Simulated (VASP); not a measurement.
# HfFeSi (Pnma) in VASP: single point with PBE

Aim: the single point of HfFeSi with PBE.

All numbers are computed with VASP 6.6.1; they aren't measurements. Logs are shortened: lines on timing, memory, paths and dates and some standing lists are left out, and cuts for length are marked.

**1. The cell of the first run**

It takes space group Pnma (No. 62, orthorhombic). The conventional cell has a = 6.320 Å, b = 3.971 Å, c = 6.828 Å, α = 90.00°, β = 90.00°, γ = 90.00°. Within 3.5 Å of Hf (site symmetry m) lie 6 Fe at 2.68 to 3.14 Å and 6 Si at 2.73 to 3.06 Å and 4 Hf at 3.24 to 3.37 Å. Fe (site symmetry m) has 4 Si at 2.31 to 2.43 Å and 6 Hf at 2.68 to 3.14 Å and 2 Fe at 2.91 Å within 3.2 Å. Within 3.1 Å of Si (site symmetry m) lie 4 Fe at 2.31 to 2.43 Å and 6 Hf at 2.73 to 3.06 Å.

**2. Single point, PBE**

INCAR reads:

```
SYSTEM = HfFeSi
ALGO     = Fast           ! electronic algorithm
EDIFF    = 1E-6           ! SCF threshold, eV
ENCUT    = 520            ! plane-wave cutoff, eV
GGA      = PE             ! functional
ISIF     = 2              ! what is computed and relaxed
ISMEAR   = 0              ! smearing method
LASPH    = .TRUE.         ! aspherical terms in the spheres
LCHARG   = .TRUE.         ! write CHGCAR
LELF     = .TRUE.         ! ELF
LREAL    = .FALSE.        ! projectors in reciprocal space
LVHAR    = .TRUE.       
LWAVE    = .FALSE.        ! write WAVECAR
NBANDS   = 56             ! bands
NELM     = 100            ! most SCF steps
PREC     = Accurate       ! precision mode
SIGMA    = 0.1            ! smearing width, eV
```

KPOINTS reads:

```
k-points
0
G
  4 4 4
  0 0 0
```

POSCAR reads:

```
HfFeSi
1.0
    6.3195028300      0.0000000000      0.0000000000
    0.0000000000      3.9707317400      0.0000000000
    0.0000000000      0.0000000000      6.8282733000
Hf Fe Si
4 4 4
Direct
    0.9893183100      0.2500000000      0.3010384400
    0.4893183400      0.2500000000      0.1989615600
    0.0106816600      0.7500000000      0.6989615600
    0.5106816900      0.7500000000      0.8010384400
    0.1560486600      0.2500000000      0.9408227200
    0.6560486600      0.2500000000      0.5591772800
    0.8439513400      0.7500000000      0.0591773000
    0.3439513400      0.7500000000      0.4408226900
    0.2913987300      0.2500000000      0.6076169000
    0.7913987000      0.2500000000      0.8923831000
    0.7086013000      0.7500000000      0.3923830700
    0.2086012700      0.7500000000      0.1076169300
```

Potentials or basis: VASP PAW PBE potentials, release 64 (Hf_pv, Fe, Si).

The run is started by

```sh
cat potpaw_PBE.64/Hf_pv/POTCAR potpaw_PBE.64/Fe/POTCAR potpaw_PBE.64/Si/POTCAR > POTCAR
mpirun -np 1 vasp_std > vasp.out
```

OUTCAR:

```text
SYSTEM = HfFeSi
   EDIFF = 1E-6
   ENCUT = 520
   GGA = PE
   ISIF = 2
   ISMEAR = 0
   LASPH = .TRUE.
   LREAL = .FALSE.
   NELM = 100
   PREC = Accurate

 ion  position               nearest neighbor table
   1  0.989  0.250  0.301-   5 2.68  11 2.73  11 2.73   7 2.74   7 2.74   6 2.75  12 2.76  12 2.76
                             9 2.83  10 3.06   8 3.14   8 3.14   2 3.24   2 3.24   3 3.37   3 3.37
   2  0.489  0.250  0.199-   6 2.68  12 2.73  12 2.73   8 2.74   8 2.74   5 2.75  11 2.76  11 2.76
                            10 2.83   9 3.06   7 3.14   7 3.14   1 3.24   1 3.24   4 3.37   4 3.37
   3  0.011  0.750  0.699-   7 2.68   9 2.73   9 2.73   5 2.74   5 2.74   8 2.75  10 2.76  10 2.76
                            11 2.83  12 3.06   6 3.14   6 3.14   4 3.24   4 3.24   1 3.37   1 3.37
   4  0.511  0.750  0.801-   8 2.68  10 2.73  10 2.73   6 2.74   6 2.74   7 2.75   9 2.76   9 2.76
                            12 2.83  11 3.06   5 3.14   5 3.14   3 3.24   3 3.24   2 3.37   2 3.37
   5  0.156  0.250  0.941-  12 2.31  12 2.31  10 2.33   9 2.43   1 2.68   3 2.74   3 2.74   2 2.75
                             7 2.91   7 2.91   4 3.14   4 3.14
   6  0.656  0.250  0.559-  11 2.31  11 2.31   9 2.33  10 2.43   2 2.68   4 2.74   4 2.74   1 2.75
                             8 2.91   8 2.91   3 3.14   3 3.14
   7  0.844  0.750  0.059-  10 2.31  10 2.31  12 2.33  11 2.43   3 2.68   1 2.74   1 2.74   4 2.75
                             5 2.91   5 2.91   2 3.14   2 3.14
   8  0.344  0.750  0.441-   9 2.31   9 2.31  11 2.33  12 2.43   4 2.68   2 2.74   2 2.74   3 2.75
                             6 2.91   6 2.91   1 3.14   1 3.14
   9  0.291  0.250  0.608-   8 2.31   8 2.31   6 2.33   5 2.43   3 2.73   3 2.73   4 2.76   4 2.76
                             1 2.83   2 3.06
  10  0.791  0.250  0.892-   7 2.31   7 2.31   5 2.33   6 2.43   4 2.73   4 2.73   3 2.76   3 2.76
                             2 2.83   1 3.06
  11  0.709  0.750  0.392-   6 2.31   6 2.31   8 2.33   7 2.43   1 2.73   1 2.73   2 2.76   2 2.76
                             3 2.83   4 3.06
  12  0.209  0.750  0.108-   5 2.31   5 2.31   7 2.33   8 2.43   2 2.73   2 2.73   1 2.76   1 2.76
                             4 2.83   3 3.06

  LATTYP: Found a simple orthorhombic cell.
 ALAT       =     3.9707317400
 B/A-ratio  =     1.5915209699
 C/A-ratio  =     1.7196511241

  Lattice vectors:

 A1 = (   0.0000000000,  -3.9707317400,   0.0000000000)
 A2 = (   6.3195028300,   0.0000000000,   0.0000000000)
 A3 = (   0.0000000000,   0.0000000000,   6.8282733000)

Analysis of symmetry for initial positions (statically):
=====================================================================
 Subroutine PRICEL returns:
 Original cell was already a primitive cell.

 Routine SETGRP: Setting up the symmetry group for a
 simple orthorhombic supercell.

 Subroutine GETGRP returns: Found  8 space group operations
 (whereof  2 operations were pure point group operations)
 out of a pool of  8 trial point group operations.

The static configuration has the point symmetry S_2 .
 The point group associated with its full space group is D_2h.

Analysis of symmetry for dynamics (positions and initial velocities):
=====================================================================
 Subroutine PRICEL returns:
 Original cell was already a primitive cell.

 Routine SETGRP: Setting up the symmetry group for a
 simple orthorhombic supercell.

 Subroutine GETGRP returns: Found  8 space group operations
 (whereof  2 operations were pure point group operations)
 out of a pool of  8 trial point group operations.

The dynamic configuration has the point symmetry S_2 .
 The point group associated with its full space group is D_2h.

 Subroutine INISYM returns: Found  8 space group operations
 (whereof  2 operations are pure point group operations),
 and found     1 'primitive' translations

----------------------------------------------------------------------------------------

                                     Primitive cell

  volume of cell :     171.3422

  direct lattice vectors                    reciprocal lattice vectors
     6.319502830  0.000000000  0.000000000     0.158240296  0.000000000  0.000000000
     0.000000000  3.970731740  0.000000000     0.000000000  0.251842750  0.000000000
     0.000000000  0.000000000  6.828273300     0.000000000  0.000000000  0.146449909

  length of vectors
     6.319502830  3.970731740  6.828273300     0.158240296  0.251842750  0.146449909

  position of ions in fractional coordinates (direct lattice)
     0.989318310  0.250000000  0.301038440
     0.489318340  0.250000000  0.198961560
     0.010681660  0.750000000  0.698961560
     0.510681690  0.750000000  0.801038440
     0.156048660  0.250000000  0.940822720
     0.656048660  0.250000000  0.559177280
     0.843951340  0.750000000  0.059177300
     0.343951340  0.750000000  0.440822690
     0.291398730  0.250000000  0.607616900
     0.791398700  0.250000000  0.892383100
     0.708601300  0.750000000  0.392383070
     0.208601270  0.750000000  0.107616930

  ion indices of the primitive-cell ions
   primitive index   ion index
                 1           1
                 2           2
                 3           3
                 4           4
                 5           5
                 6           6
                 7           7
                 8           8
                 9           9
                10          10
                11          11
                12          12

----------------------------------------------------------------------------------------

 KPOINTS: k-points

Automatic generation of k-mesh.
 Grid dimensions read from file:
 generate k-points for:    4    4    4

 Generating k-lattice:

  Cartesian coordinates                     Fractional coordinates (reciprocal lattice)
     0.039560074  0.000000000  0.000000000     0.250000000  0.000000000  0.000000000
     0.000000000  0.062960687  0.000000000     0.000000000  0.250000000  0.000000000
     0.000000000  0.000000000  0.036612477     0.000000000  0.000000000  0.250000000

  Length of vectors
     0.039560074  0.062960687  0.036612477

  Shift w.r.t. Gamma in fractional coordinates (k-lattice)
     0.000000000  0.000000000  0.000000000

 Subroutine IBZKPT returns following result:
 ===========================================

 Found     27 irreducible k-points:

 Following reciprocal coordinates:
            Coordinates               Weight
  0.000000  0.000000  0.000000      1.000000
  0.250000  0.000000  0.000000      2.000000
  0.500000  0.000000  0.000000      1.000000
  0.000000  0.250000  0.000000      2.000000
  0.250000  0.250000  0.000000      4.000000
  0.500000  0.250000  0.000000      2.000000
[... 16 lines left out ...]
  0.250000  0.250000  0.500000      4.000000
  0.500000  0.250000  0.500000      2.000000
 [... further k-points ...]
   k-points           NKPTS =     27   k-points in BZ     NKDIM =     27   number of bands    NBANDS=     56
   number of dos      NEDOS =    301   number of ions     NIONS =     12
   total plane-waves  NPLWV =  77760
   dimension x,y,z NGX =    48 NGY =   30 NGZ =   54
   dimension x,y,z NGXF=    96 NGYF=   60 NGZF=  108
   ions per type =               4   4   4
   NGX,Y,Z   is equivalent  to a cutoff of  12.63, 12.56, 13.15 a.u.
   NGXF,Y,Z  is equivalent  to a cutoff of  25.25, 25.12, 26.29 a.u.
 SYSTEM =  HfFeSi
   PREC   = accura    normal or accurate (medium, high low for compatibility)
   ISTART =      0    job   : 0-new  1-cont  2-samecut
   ICHARG =      2    charge: 1-file 2-atom 10-const
   ISPIN  =      1    spin polarized calculation?
   LNONCOLLINEAR =      F non collinear calculations
   LSORBIT =      F    spin-orbit coupling
   LASPH  =      T    aspherical Exc in radial PAW
   ENCUT  =  520.0 eV  38.22 Ry    6.18 a.u.  11.75  7.38 12.70*2*pi/ulx,y,z
   NELM   =    100;   NELMIN=  2; NELMDL= -5     # of ELM steps
   EDIFF  = 0.1E-05   stopping-criterion for ELM
   LREAL  =      F    real-space projection
   EDIFFG = 0.1E-04   stopping-criterion for IOM
   NSW    =      0    number of steps for IOM
   IBRION =     -1    ionic relax: 0-MD 1-quasi-New 2-CG
   NFREE  =      0    steps in history (QN), initial steepest desc. (CG)
   ISIF   =      2    stress and relaxation
   ISYM   =      2    0-nonsym 1-usesym 2-fastsym
   POTIM  = 0.5000    time-step for ionic-motion
   TEBEG  =    0.0;   TEEND  =   0.0 temperature during run
   PSTRESS=    0.0 pullay stress
   NELECT =      88.0000    total number of electrons
   NUPDOWN=      -1.0000    fix difference up-down
   EMIN   =  10.00;   EMAX   =-10.00  energy-range for DOS
   EFERMI =   0.00;   METHOD = LEGACY
   ISMEAR =     0;   SIGMA  =   0.10  broadening in eV -4-tet -1-fermi 0-gaus
   EFERMI_NEDOS =   21; number of points for ismear=-14 and -15
   IALGO  =     68    algorithm
   IMIX   =      4    mixing-type and parameters
     AMIX     =   0.40;   BMIX     =  1.00
     AMIX_MAG =   1.60;   BMIX_MAG =  1.00
  volume/ion in A,a.u.               =      14.28        96.36
  Fermi-wavevector in a.u.,A,eV,Ry     =   1.311035  2.477497 23.385866  1.718813
  Thomas-Fermi vector in A             =   2.441524
   LORBIT       =      0    0 simple, 1 ext, 2 COOP (PROOUT), +10 PAW based schemes
   GGA     = PE    functional components
   LHFCALC =     F    Hartree Fock is set to
   AEXX    =    0.0000 exact exchange contribution
   IVDW    =     0    specifies the selected vdW correction
   LEPSILON=     F    determine dielectric tensor
   LRPA    =     F    only Hartree local field effects (RPA)
 non-spin polarized calculation
 RMM-DIIS sequential band-by-band and
 Gauss-broadening in eV      SIGMA  =   0.10
  energy-cutoff  :      520.00
  volume of cell :      171.34
 maximum number of plane-waves:      4637
 NGX is ok and might be reduce to    48
   NGX = 23   NGY = 15   NGZ = 25

 number of electron      88.0000023 magnetization

 Free energy of the ion-electron system (eV)
  ---------------------------------------------------
  ext. energy  EPLUGINS =         0.00000000
  ---------------------------------------------------
  free energy    TOTEN  =      -103.59907546 eV

  energy without entropy =     -103.58251572  energy(sigma->0) =     -103.59079559

 E-fermi :   7.3915     XC(G=0): -12.2269

 val. band max:        7.3836540666   @ k =   0.0000   0.5000   0.2500
 cond. band min:       7.4505007842   @ k =   0.2500   0.2500   0.2500
 fundamental gap:      0.0668467176
 Fermi energy:         7.3915143555

 k-point     1 :       0.0000    0.0000    0.0000
  band No.  band energies     occupation
      1     -23.1942      2.00000
      2     -23.1611      2.00000
      3     -23.0677      2.00000
      4     -23.0428      2.00000
      5     -23.0333      2.00000
      6     -22.9912      2.00000
[... 48 lines left out ...]
     55      10.2794      0.00000
     56      11.4111      0.00000

 k-point     2 :       0.2500    0.0000    0.0000
  band No.  band energies     occupation
      1     -23.1554      2.00000
      2     -23.1171      2.00000
      3     -23.0542      2.00000
      4     -23.0491      2.00000
      5     -23.0272      2.00000
      6     -22.9974      2.00000
[... 1291 lines left out ...]
  band No.  band energies     occupation
      1     -23.0732      2.00000
      2     -23.0732      2.00000
      3     -23.0592      2.00000
      4     -23.0592      2.00000
      5     -23.0124      2.00000
      6     -23.0124      2.00000
[... 48 lines left out ...]
     55      10.4354      0.00000
     56      10.4355      0.00000

 [... further k-points ...]

------------------------ aborting loop because EDIFF is reached ----------------------------------------

  FORCE on cell =-STRESS in cart. coord.  units (eV):
  Direction    XX          YY          ZZ          XY          YZ          ZX
  --------------------------------------------------------------------------------------
  -------------------------------------------------------------------------------------
  Total        3.8643544      4.1778174      4.2343088      0.0000000      0.0000000      0.0000000
  in kB       36.1345941     39.0657062     39.5939431      0.0000000      0.0000000      0.0000000
  external PRESSURE =      38.2647478 kB  Pullay stress =       0.0000000 kB

 VOLUME and BASIS-vectors are now :
 -----------------------------------------------------------------------------
  energy-cutoff  :      520.00
  volume of cell :      171.34
      direct lattice vectors                 reciprocal lattice vectors
     6.319502830  0.000000000  0.000000000     0.158240296  0.000000000  0.000000000
     0.000000000  3.970731740  0.000000000     0.000000000  0.251842750  0.000000000
     0.000000000  0.000000000  6.828273300     0.000000000  0.000000000  0.146449909

 POSITION                                       TOTAL-FORCE (eV/Angst)
 -----------------------------------------------------------------------------------
      6.25200      0.99268      2.05557         0.093821      0.000000      0.140905
      3.09225      0.99268      1.35856         0.093821      0.000000     -0.140905
      0.06750      2.97805      4.77270        -0.093821     -0.000000     -0.140905
      3.22725      2.97805      5.46971        -0.093821      0.000000      0.140905
      0.98615      0.99268      6.42419         0.064954     -0.000000     -0.230920
      4.14590      0.99268      3.81822         0.064954     -0.000000      0.230920
      5.33335      2.97805      0.40408        -0.064954      0.000000      0.230920
      2.17360      2.97805      3.01006        -0.064954     -0.000000     -0.230920
      1.84150      0.99268      4.14897        -0.107667      0.000000      0.063759
      5.00125      0.99268      6.09344        -0.107667      0.000000     -0.063759
      4.47801      2.97805      2.67930         0.107667      0.000000     -0.063759
      1.31826      2.97805      0.73484         0.107667      0.000000      0.063759
 -----------------------------------------------------------------------------------
    total drift:                                0.000017     -0.000000      0.000040

  FREE ENERGIE OF THE ION-ELECTRON SYSTEM (eV)
  ---------------------------------------------------
  free  energy   TOTEN  =      -103.5990754579 eV

  energy  without entropy=     -103.5825157164  energy(sigma->0) =     -103.59079559
```

It took 6 min on 1 thread of Intel Xeon Platinum 8488C (Sapphire Rapids), shared host; peak memory 0.39 GiB.

What came out:

- Free energy: -103.5991 eV
- Pressure: 3.8 GPa
- Largest force: 0.240 eV/Å
- Band gap on the k mesh: zero (bands 44 and 45 overlap by 0.34 eV)

Forces on the atoms (eV/Å):
```
Hf   0.094  0.000  0.141
Hf   0.094  0.000 -0.141
Hf  -0.094  0.000 -0.141
Hf  -0.094  0.000  0.141
Fe   0.065  0.000 -0.231
Fe   0.065  0.000  0.231
Fe  -0.065  0.000  0.231
Fe  -0.065  0.000 -0.231
Si  -0.108  0.000  0.064
Si  -0.108  0.000 -0.064
Si   0.108  0.000 -0.064
Si   0.108  0.000  0.064
```

Levels at points of the mesh, in eV from the Fermi level:
| k point | band 42 | band 43 | band 44 | band 45 | band 46 | band 47 |
| --- | --- | --- | --- | --- | --- | --- |
| (0.00, 0.00, 0.00) | -0.39 | -0.27 | -0.14 | 0.44 | 0.45 | 0.86 |
| (0.50, 0.00, 0.00) | -0.68 | -0.19 | -0.19 | 0.41 | 0.41 | 1.02 |
| (0.00, 0.50, 0.00) | -0.76 | -0.74 | -0.74 | -0.11 | -0.11 | 0.78 |
| (0.50, 0.50, 0.00) | -0.81 | -0.81 | -0.81 | 0.39 | 0.39 | 0.39 |
| (0.00, 0.00, 0.50) | -0.46 | -0.03 | -0.03 | 0.39 | 0.39 | 0.70 |
| (0.50, 0.00, 0.50) | -0.50 | -0.41 | -0.41 | 0.75 | 0.75 | 0.81 |
| (0.00, 0.50, 0.50) | -0.91 | -0.85 | -0.85 | 0.16 | 0.16 | 0.37 |
| (0.50, 0.50, 0.50) | -0.72 | -0.72 | -0.72 | 0.53 | 0.53 | 0.53 |

Caveat: the k points lie up to 0.40 Å⁻¹ apart; spin-orbit coupling is left out, which moves the levels of the heavy elements; the run has no spin polarisation. Spin polarisation is off, so any magnetic state and its effect on volume and gap are missing.

The gap in the log of VASP goes by the Fermi energy; the results here count the filled bands.